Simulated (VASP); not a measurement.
# SrBi3: does spin-orbit coupling change the cell?

Aim: relax SrBi3 with and without spin-orbit coupling. The starting structure is a computed structure from the Materials Project. The first relaxation on each setting starts from this cell expanded by 3 % in volume.

Main program and level: VASP 6.6.1; Kohn-Sham DFT with plane waves and PAW; PBEsol and PBEsol + spin-orbit coupling.

### 1. Set-up

Symmetry: Pm-3m, No. 221, cubic system. Conventional cell: a = 5.052 Å, b = 5.052 Å, c = 5.052 Å, α = 90.00°, β = 90.00°, γ = 90.00°. Nearest to Bi lie 8 Bi at 3.57 Å and 4 Sr at 3.57 Å. Nearest to Sr lie 12 Bi at 3.57 Å. Farther neighbours are not listed.

Coordinates:

```cif
data_structure
_symmetry_space_group_name_H-M 'P 1'
_symmetry_Int_Tables_number 1
_cell_length_a 5.0522
_cell_length_b 5.0522
_cell_length_c 5.0522
_cell_angle_alpha 90.000
_cell_angle_beta 90.000
_cell_angle_gamma 90.000
_cell_volume 128.96
loop_
_atom_site_label
_atom_site_type_symbol
_atom_site_fract_x
_atom_site_fract_y
_atom_site_fract_z
_atom_site_occupancy
Bi1 Bi 0.00000 0.50000 0.50000 1
Bi2 Bi 0.50000 0.00000 0.50000 1
Bi3 Bi 0.50000 0.50000 0.00000 1
Sr4 Sr 0.00000 0.00000 0.00000 1
```

### 2. Relaxation without spin-orbit coupling

This run starts from the cell of an earlier relaxation, which isn't shown; the restart sets up the plane waves anew.

File INCAR:

```
SYSTEM = SrBi3
PREC = Accurate
ENCUT = 450
EDIFF = 1E-06
NELM = 100
ISMEAR = 1
SIGMA = 0.15
LREAL = .FALSE.
ALGO = Normal
GGA = PS
NBANDS = 34
LORBIT = 11
LWAVE = .FALSE.
LCHARG = .FALSE.
KPAR = 8
IBRION = 2
NSW = 50
ISIF = 3
EDIFFG = -0.006
LASPH = .TRUE.
```

File POSCAR:

```
SrBi3
1.0
    4.9839296314      0.0000000000      0.0000000000
    0.0000000000      4.9839296314      0.0000000000
    0.0000000000      0.0000000000      4.9839296314
Bi Sr
3 1
Direct
    0.0000000000      0.5000000000      0.5000000000
    0.5000000000      0.0000000000      0.5000000000
    0.5000000000      0.5000000000      0.0000000000
    0.0000000000      0.0000000000      0.0000000000
```

File KPOINTS:

```
Automatic mesh
0
Gamma
6 6 6
0 0 0
```

Potentials, in the order of the species: Bi_d and Sr_sv (PBE family, release 64).

Started as:

```console
$ mpirun -np 8 vasp_std
```

The program printed:

```text
[banner, memory and clock lines left out]
running    8 mpi-ranks, on    1 nodes
 distrk:  each k-point on    1 cores,    8 groups
 distr:  one band on    1 cores,    1 groups

 POSCAR found type information on POSCAR BiSr
 POSCAR found :  2 types and       4 ions
|                                                                             |
|           W    W    AA    RRRRR   N    N  II  N    N   GGGG   !!!           |
|           W    W   A  A   R    R  NN   N  II  NN   N  G    G  !!!           |
|           W    W  A    A  R    R  N N  N  II  N N  N  G       !!!           |
|           W WW W  AAAAAA  RRRRR   N  N N  II  N  N N  G  GGG   !            |
|           WW  WW  A    A  R   R   N   NN  II  N   NN  G    G                |
|           W    W  A    A  R    R  N    N  II  N    N   GGGG   !!!           |
|                                                                             |
|     For optimal performance we recommend to set                             |
|       NCORE = 2 up to number-of-cores-per-socket                            |
|     NCORE specifies how many cores store one orbital (NPAR=cpu/NCORE).      |
|     This setting can greatly improve the performance of VASP for DFT.       |
|     The default, NCORE=1 might be grossly inefficient on modern             |
|     multi-core architectures or massively parallel machines. Do your        |
|     Unfortunately you need to use the default for GW and RPA                |
|     calculations (for HF NCORE is supported but not extensively tested      |
|     yet).                                                                   |
|                                                                             |

|                                                                             |
|               ----> ADVICE to this user running VASP <----                  |
|                                                                             |
|     You enforced a specific xc type in the INCAR file but a different       |
|     [... a line on the potential file left out ...]
|     I HOPE YOU KNOW WHAT YOU ARE DOING!                                     |
|                                                                             |

 LDA part: xc-table for (Slater+PW92), standard interpolation
 POSCAR, INCAR and KPOINTS ok, starting setup
 FFT: planning ... GRIDC
 FFT: planning ... GRID_SOFT
 FFT: planning ... GRID
 WAVECAR not read
 entering main loop
       N       E                     dE             d eps       ncg     rms          rms(c)
DAV:   1     0.595409270846E+03    0.59541E+03   -0.26545E+04  1360   0.173E+03
DAV:   2     0.441484374154E+02   -0.55126E+03   -0.54320E+03  1378   0.477E+02
DAV:   3    -0.140815431103E+02   -0.58230E+02   -0.57633E+02  1678   0.177E+02
DAV:   4    -0.167325285315E+02   -0.26510E+01   -0.26377E+01  2066   0.374E+01
DAV:   5    -0.168448075811E+02   -0.11228E+00   -0.11190E+00  2154   0.579E+00    0.180E+01
DAV:   6    -0.167545887683E+02    0.90219E-01   -0.20464E-01  1696   0.349E+00    0.946E+00
DAV:   7    -0.167400299122E+02    0.14559E-01   -0.13263E-01  1704   0.267E+00    0.740E-01
DAV:   8    -0.167383744303E+02    0.16555E-02   -0.25348E-02  1966   0.121E+00    0.167E-01
DAV:   9    -0.167385091508E+02   -0.13472E-03   -0.14893E-03  1978   0.201E-01    0.877E-02
DAV:  10    -0.167385047116E+02    0.44391E-05   -0.78868E-05  1840   0.477E-02    0.375E-02
DAV:  11    -0.167385110498E+02   -0.63381E-05   -0.19501E-05  1712   0.369E-02    0.536E-03
DAV:  12    -0.167385110271E+02    0.22672E-07   -0.15530E-06  1148   0.113E-02
   1 F= -.16738511E+02 E0= -.16737990E+02  d E =-.167385E+02
 curvature:   0.00 expect dE= 0.000E+00 dE for cont linesearch  0.000E+00
 trial: gam= 0.00000 g(F)=  0.000E+00 g(S)=  0.300E-04 ort = 0.000E+00 (trialstep = 0.100E+01)
 search vector abs. value=  0.300E-04
 bond charge predicted
       N       E                     dE             d eps       ncg     rms          rms(c)
DAV:   1    -0.167391695926E+02   -0.65854E-03   -0.18684E-02  1582   0.153E+00    0.140E-01
DAV:   2    -0.167386279392E+02    0.54165E-03   -0.11480E-03  1770   0.372E-01    0.580E-02
DAV:   3    -0.167385134725E+02    0.11447E-03   -0.47306E-04  1936   0.228E-01    0.278E-02
DAV:   4    -0.167385139473E+02   -0.47475E-06   -0.25000E-05  1994   0.280E-02    0.197E-02
DAV:   5    -0.167385135349E+02    0.41241E-06   -0.52320E-06  1836   0.192E-02
   2 F= -.16738514E+02 E0= -.16737994E+02  d E =-.250775E-05
 trial-energy change:   -0.000003  1 .order   -0.000004   -0.000030    0.000022
 step:   0.5731(harm=  0.5731)  dis= 0.00000  next Energy=   -16.738520 (dE=-0.860E-05)
 reached required accuracy - stopping structural energy minimisation
```

Elapsed: 8.4 s, on 8 MPI ranks of Intel Xeon 6975P-C (Granite Rapids), shared host; peak memory 2.1 GiB; 62 s of CPU time.

The logs omit lines about the potential files and the build; timing stands in the text.

Parts of OUTCAR (step 2):

```text
ion  position               nearest neighbor table
   1  0.000  0.500  0.500-   2 3.52   3 3.52   4 3.52   3 3.52   4 3.52   2 3.52   4 3.52   4 3.52
                             2 3.52   3 3.52   3 3.52   2 3.52
   2  0.500  0.000  0.500-   1 3.52   3 3.52   4 3.52   3 3.52   4 3.52   1 3.52   3 3.52   3 3.52
                             1 3.52   4 3.52   4 3.52   1 3.52
   3  0.500  0.500  0.000-   1 3.52   2 3.52   4 3.52   1 3.52   2 3.52   2 3.52   4 3.52   2 3.52
                             1 3.52   4 3.52   1 3.52   4 3.52
   4  0.000  0.000  0.000-   1 3.52   2 3.52   3 3.52   1 3.52   2 3.52   1 3.52   3 3.52   1 3.52
                             2 3.52   3 3.52   2 3.52   3 3.52

  LATTYP: Found a simple cubic cell.
 ALAT       =     4.9839296314

 Subroutine GETGRP returns: Found 48 space group operations
 (whereof 48 operations were pure point group operations)

The static configuration has the point symmetry O_h .

 Found     20 irreducible k-points:

   k-points           NKPTS =     20   k-points in BZ     NKDIM =     20   number of bands    NBANDS=     34

   dimension x,y,z NGX =    36 NGY =   36 NGZ =   36
   dimension x,y,z NGXF=    72 NGYF=   72 NGZF=   72

   ENCUT  =  450.0 eV  33.07 Ry    5.75 a.u.   8.62  8.62  8.62*2*pi/ulx,y,z

   NELECT =      55.0000    total number of electrons

 k-points in reciprocal lattice and weights: Automatic mesh
   0.00000000  0.00000000  0.00000000       0.005
   0.16666667  0.00000000  0.00000000       0.028
   0.33333333  0.00000000  0.00000000       0.028
   0.50000000  0.00000000  0.00000000       0.014
   0.16666667  0.16666667  0.00000000       0.056
   0.33333333  0.16666667  0.00000000       0.111
   0.50000000  0.16666667  0.00000000       0.056
   0.33333333  0.33333333  0.00000000       0.056
   0.50000000  0.33333333  0.00000000       0.056
[...]
0.50000000  0.50000000  0.33333333       0.028
   0.50000000  0.50000000  0.50000000       0.005

 average (electrostatic) potential at core
       1-103.8381       2-103.8381       3-103.8381       4 -34.5790

 E-fermi :   6.7369

 k-point     1 :       0.0000    0.0000    0.0000
  band No.  band energies     occupation
    ...
     21      -2.7794      2.00000
     22      -2.7794      2.00000
     23       3.2356      2.00000
     24       3.2356      2.00000
     25       3.2356      2.00000
     26       7.1637     -0.00043
     27       7.1637     -0.00043
     28       7.1637     -0.00043
     29       8.1954     -0.00000
     30       8.7595     -0.00000
    ...

 k-point     2 :       0.1667    0.0000    0.0000
  band No.  band energies     occupation
    ...
     24       3.3408      2.00000
     25       3.5098      2.00000
     26       6.2295      2.00002
     27       6.6821      1.57513
     28       6.6821      1.57513
     29       8.2937     -0.00000
     30       8.8171     -0.00000
     31       9.2907     -0.00000
     32       9.2907     -0.00000
     33       9.3301     -0.00000
    ...

 k-point     3 :       0.3333    0.0000    0.0000
  band No.  band energies     occupation
    ...
     24       3.5924      2.00000
     25       4.1966      2.00000
     26       5.2878      2.00000
     27       6.0001      2.00000
     28       6.0001      2.00000
     29       7.0360     -0.01629
     30       8.7494     -0.00000
     31       8.7494     -0.00000
     32       9.5923     -0.00000
     33       9.7560      0.00000
    ...

  Total       -0.0214498     -0.0214498     -0.0214498      0.0000000      0.0000000     -0.0000000
  in kB       -0.2773095     -0.2773095     -0.2773095      0.0000000      0.0000000     -0.0000000
  external PRESSURE =      -0.2773095 kB  Pullay stress =       0.0000000 kB

  energy-cutoff  :      450.00
  volume of cell :      123.93
      direct lattice vectors                 reciprocal lattice vectors
     4.985660610 -0.000000000 -0.000000000     0.200575225  0.000000000  0.000000000
    -0.000000000  4.985660610  0.000000000     0.000000000  0.200575225  0.000000000
    -0.000000000 -0.000000000  4.985660610     0.000000000  0.000000000  0.200575225

 POSITION                                       TOTAL-FORCE (eV/Angst)
 -----------------------------------------------------------------------------------
     -0.00000      2.49283      2.49283        -0.000000      0.000000      0.000000
      2.49283     -0.00000      2.49283         0.000000     -0.000000      0.000000
      2.49283      2.49283     -0.00000         0.000000      0.000000      0.000000
      0.00000      0.00000      0.00000         0.000000      0.000000      0.000000
 -----------------------------------------------------------------------------------
    total drift:                                0.000000      0.000000      0.000000

  FREE ENERGIE OF THE ION-ELECTRON SYSTEM (eV)
  ---------------------------------------------------
  free  energy   TOTEN  =       -16.7385135349 eV

  energy  without entropy=      -16.7369547413  energy(sigma->0) =      -16.73799394

 reached required accuracy - stopping structural energy minimisation

 total charge
# of ion       s       p       d       tot
------------------------------------------
    1        1.526   1.366   9.909  12.800
    2        1.526   1.366   9.909  12.800
    3        1.526   1.366   9.909  12.800
    4        2.012   5.728   0.257   7.997
--------------------------------------------------
tot          6.589   9.825  29.984  46.398

[... 3 further parts left out ...]
```

This run has no spin polarisation. Its electron count is odd, so without a moment it is a metal by construction. The run shows no gap at this level; if that holds and bands cross the Fermi level widely, this k-mesh is coarse for it. The PAW data sets were made with PBE, which is usual practice but a small mismatch for other functionals. The run keeps the 48 symmetry operations of its start, so it cannot find a distortion of lower symmetry.

Without spin-orbit coupling the relaxed cell holds 30.982 Å³ an atom, with a = 4.986 Å.

### 3. Relaxation with spin-orbit coupling

Against step 2 the input has LNONCOLLINEAR = .TRUE., MAGMOM = 0 0 0 0 0 0 0 0 0 0 0 0, GGA_COMPAT = .FALSE. and LSORBIT = .TRUE. (also changed: NBANDS). This run starts from the cell of an earlier relaxation, which isn't shown; the restart sets up the plane waves anew.

INCAR: that of step 2 with these lines changed.

```diff
@@ -10,3 +10,8 @@
 GGA = PS
-NBANDS = 34
+LNONCOLLINEAR = .TRUE.
+MAGMOM = 0 0 0 0 0 0 0 0 0 0 0 0
+NBANDS = 68
+GGA_COMPAT = .FALSE.
+LASPH = .TRUE.
+LSORBIT = .TRUE.
 LORBIT = 11
@@ -19,2 +24 @@
 EDIFFG = -0.006
-LASPH = .TRUE.
```

File POSCAR:

```
SrBi3
1.0
    5.0084299084      0.0000000000      0.0000000000
    0.0000000000      5.0084299084      0.0000000000
    0.0000000000      0.0000000000      5.0084299084
Bi Sr
3 1
Direct
    0.0000000000      0.5000000000      0.5000000000
    0.5000000000      0.0000000000      0.5000000000
    0.5000000000      0.5000000000      0.0000000000
    0.0000000000      0.0000000000      0.0000000000
```

KPOINTS is that of step 2.

Started as:

```console
$ mpirun -np 8 vasp_ncl
```

The program printed:

```text
[banner, memory and clock lines left out]
running    8 mpi-ranks, on    1 nodes
[...]
[... a notice as in an earlier step ...]

 [... a notice as in an earlier step ...]

 LDA part: xc-table for (Slater+PW92), standard interpolation
 POSCAR, INCAR and KPOINTS ok, starting setup
[...]
entering main loop
       N       E                     dE             d eps       ncg     rms          rms(c)
DAV:   1     0.663455238849E+03    0.66346E+03   -0.25204E+04  2720   0.174E+03
DAV:   2     0.737486589006E+02   -0.58971E+03   -0.57413E+03  2720   0.515E+02
DAV:   3    -0.131226035901E+02   -0.86871E+02   -0.83715E+02  3308   0.215E+02
DAV:   4    -0.188283743923E+02   -0.57058E+01   -0.55777E+01  3508   0.522E+01
[...]
DAV:  11    -0.192558120028E+02   -0.31192E-05   -0.28699E-05  3744   0.320E-02    0.306E-02
DAV:  12    -0.192558170301E+02   -0.50273E-05   -0.10621E-05  2824   0.204E-02    0.249E-02
DAV:  13    -0.192558167603E+02    0.26983E-06   -0.14181E-06  2488   0.106E-02
[...]
[... from here on, the cycles between the ionic steps are left out ...]
   2 F= -.19255814E+02 E0= -.19257173E+02  d E =0.290821E-05  mag=     0.0000    -0.0000    -0.0000
   3 F= -.19255602E+02 E0= -.19256992E+02  d E =0.214666E-03  mag=    -0.0000    -0.0000    -0.0000
   4 F= -.19255794E+02 E0= -.19257160E+02  d E =0.232285E-04  mag=     0.0000    -0.0000    -0.0000
   5 F= -.19255805E+02 E0= -.19257169E+02  d E =0.121288E-04  mag=     0.0000    -0.0000    -0.0000
   6 F= -.19255809E+02 E0= -.19257172E+02  d E =0.742526E-05  mag=     0.0000    -0.0000    -0.0000
   7 F= -.19255811E+02 E0= -.19257173E+02  d E =0.592970E-05  mag=    -0.0000     0.0000    -0.0000
   8 F= -.19255812E+02 E0= -.19257173E+02  d E =0.518334E-05  mag=    -0.0000    -0.0000    -0.0000
   9 F= -.19255816E+02 E0= -.19257172E+02  d E =-.400873E-05  mag=     0.0000     0.0000     0.0000
  10 F= -.19255728E+02 E0= -.19257061E+02  d E =0.833604E-04  mag=     0.0000    -0.0000     0.0000
  11 F= -.19255809E+02 E0= -.19257154E+02  d E =0.263081E-05  mag=     0.0000    -0.0000     0.0000
  12 F= -.19255819E+02 E0= -.19257170E+02  d E =-.732494E-05  mag=    -0.0000    -0.0000    -0.0000
  13 F= -.19255819E+02 E0= -.19257172E+02  d E =-.718192E-05  mag=    -0.0000     0.0000     0.0000
[...]
reached required accuracy - stopping structural energy minimisation
```

The job ended after 3.1 min (8 MPI ranks; peak memory 4.7 GiB; 24 min of CPU time).

From OUTCAR (step 3):

```text
  Total        0.0140959      0.0140959      0.0140959     -0.0000000     -0.0000000     -0.0000000
  in kB        0.1797289      0.1797289      0.1797289     -0.0000000     -0.0000000     -0.0000000
  external PRESSURE =       0.1797289 kB  Pullay stress =       0.0000000 kB

 POSITION                                       TOTAL-FORCE (eV/Angst)
 -----------------------------------------------------------------------------------
      0.00000      2.50437      2.50437        -0.000000      0.000000      0.000000
      2.50437      0.00000      2.50437         0.000000     -0.000000      0.000000
      2.50437      2.50437     -0.00000        -0.000000      0.000000      0.000000
      0.00000      0.00000     -0.00000         0.000000      0.000000      0.000000
 -----------------------------------------------------------------------------------
    total drift:                                0.000000      0.000000      0.000000

  FREE ENERGIE OF THE ION-ELECTRON SYSTEM (eV)
  ---------------------------------------------------
  free  energy   TOTEN  =       -19.2558187588 eV

  energy  without entropy=      -19.2598795185  energy(sigma->0) =      -19.25717235

 magnetization (x)
# of ion       s       p       d       tot
------------------------------------------
    1       -0.000   0.000   0.000  -0.000
    2       -0.000   0.000  -0.000  -0.000
    3        0.000  -0.000   0.000  -0.000
    4        0.000  -0.000   0.000  -0.000
--------------------------------------------------
tot         -0.000  -0.000   0.000  -0.000

 magnetization (y)
# of ion       s       p       d       tot
------------------------------------------
    1        0.000  -0.000   0.000   0.000
    2        0.000   0.000   0.000   0.000
    3       -0.000   0.000  -0.000  -0.000
    4        0.000   0.000   0.000   0.000
--------------------------------------------------
tot          0.000   0.000   0.000   0.000

 magnetization (z)
# of ion       s       p       d       tot
------------------------------------------
    1        0.000   0.000  -0.000   0.000
    2       -0.000  -0.000  -0.000  -0.000
    3        0.000   0.000   0.000   0.000
    4       -0.000   0.000   0.000   0.000
--------------------------------------------------
tot          0.000   0.000  -0.000   0.000

[... 1 part as in an earlier step ...]

[... 3 further parts left out ...]
[key lines of the parts left out:]
E-fermi :   6.6223
```

Logs of long relaxations may skip ionic steps without a mark.

With spin-orbit coupling the relaxed cell holds 31.414 Å³ an atom, with a = 5.009 Å.

### 4. The runs compared

```
                        run  volume (Å³/atom)   a (Å)  pressure left (GPa)  core minutes
without spin-orbit coupling            30.982  4.9857               -0.028          2.96
   with spin-orbit coupling            31.414  5.0087                0.018          34.7
```

Core minutes are wall time times ranks, summed over the relaxations behind a row (those for a bulk modulus apart), on shared hosts.

### 5. Results

| Property | Result |
| --- | --- |
| volume without spin-orbit coupling | 30.982 Å³/atom |
| volume with spin-orbit coupling | 31.414 Å³/atom |

In words: The run with spin-orbit coupling gives a volume +1.40 % from the one without. The relaxations stop with -0.028 and 0.018 GPa left; at a bulk modulus of 50 GPa, to name a scale, that difference alone shifts the volume by 0.09 %. The k mesh isn't tested here. GGA_COMPAT also differs between the two. Further runs on this material are not shown.

[Lines on the potential files, build, host, timing and source positions are cut from VASP's logs without a mark.]

[Logs are printed without paths, hosts, clocks, repeated set-up lines and the standing remarks that a program may print on its own settings, such as how far it seeks lower states.]

[Hosts, paths, dates, database ids (printed as entryN), source tags and the programs' standing remarks are cut or masked in the printed files.]
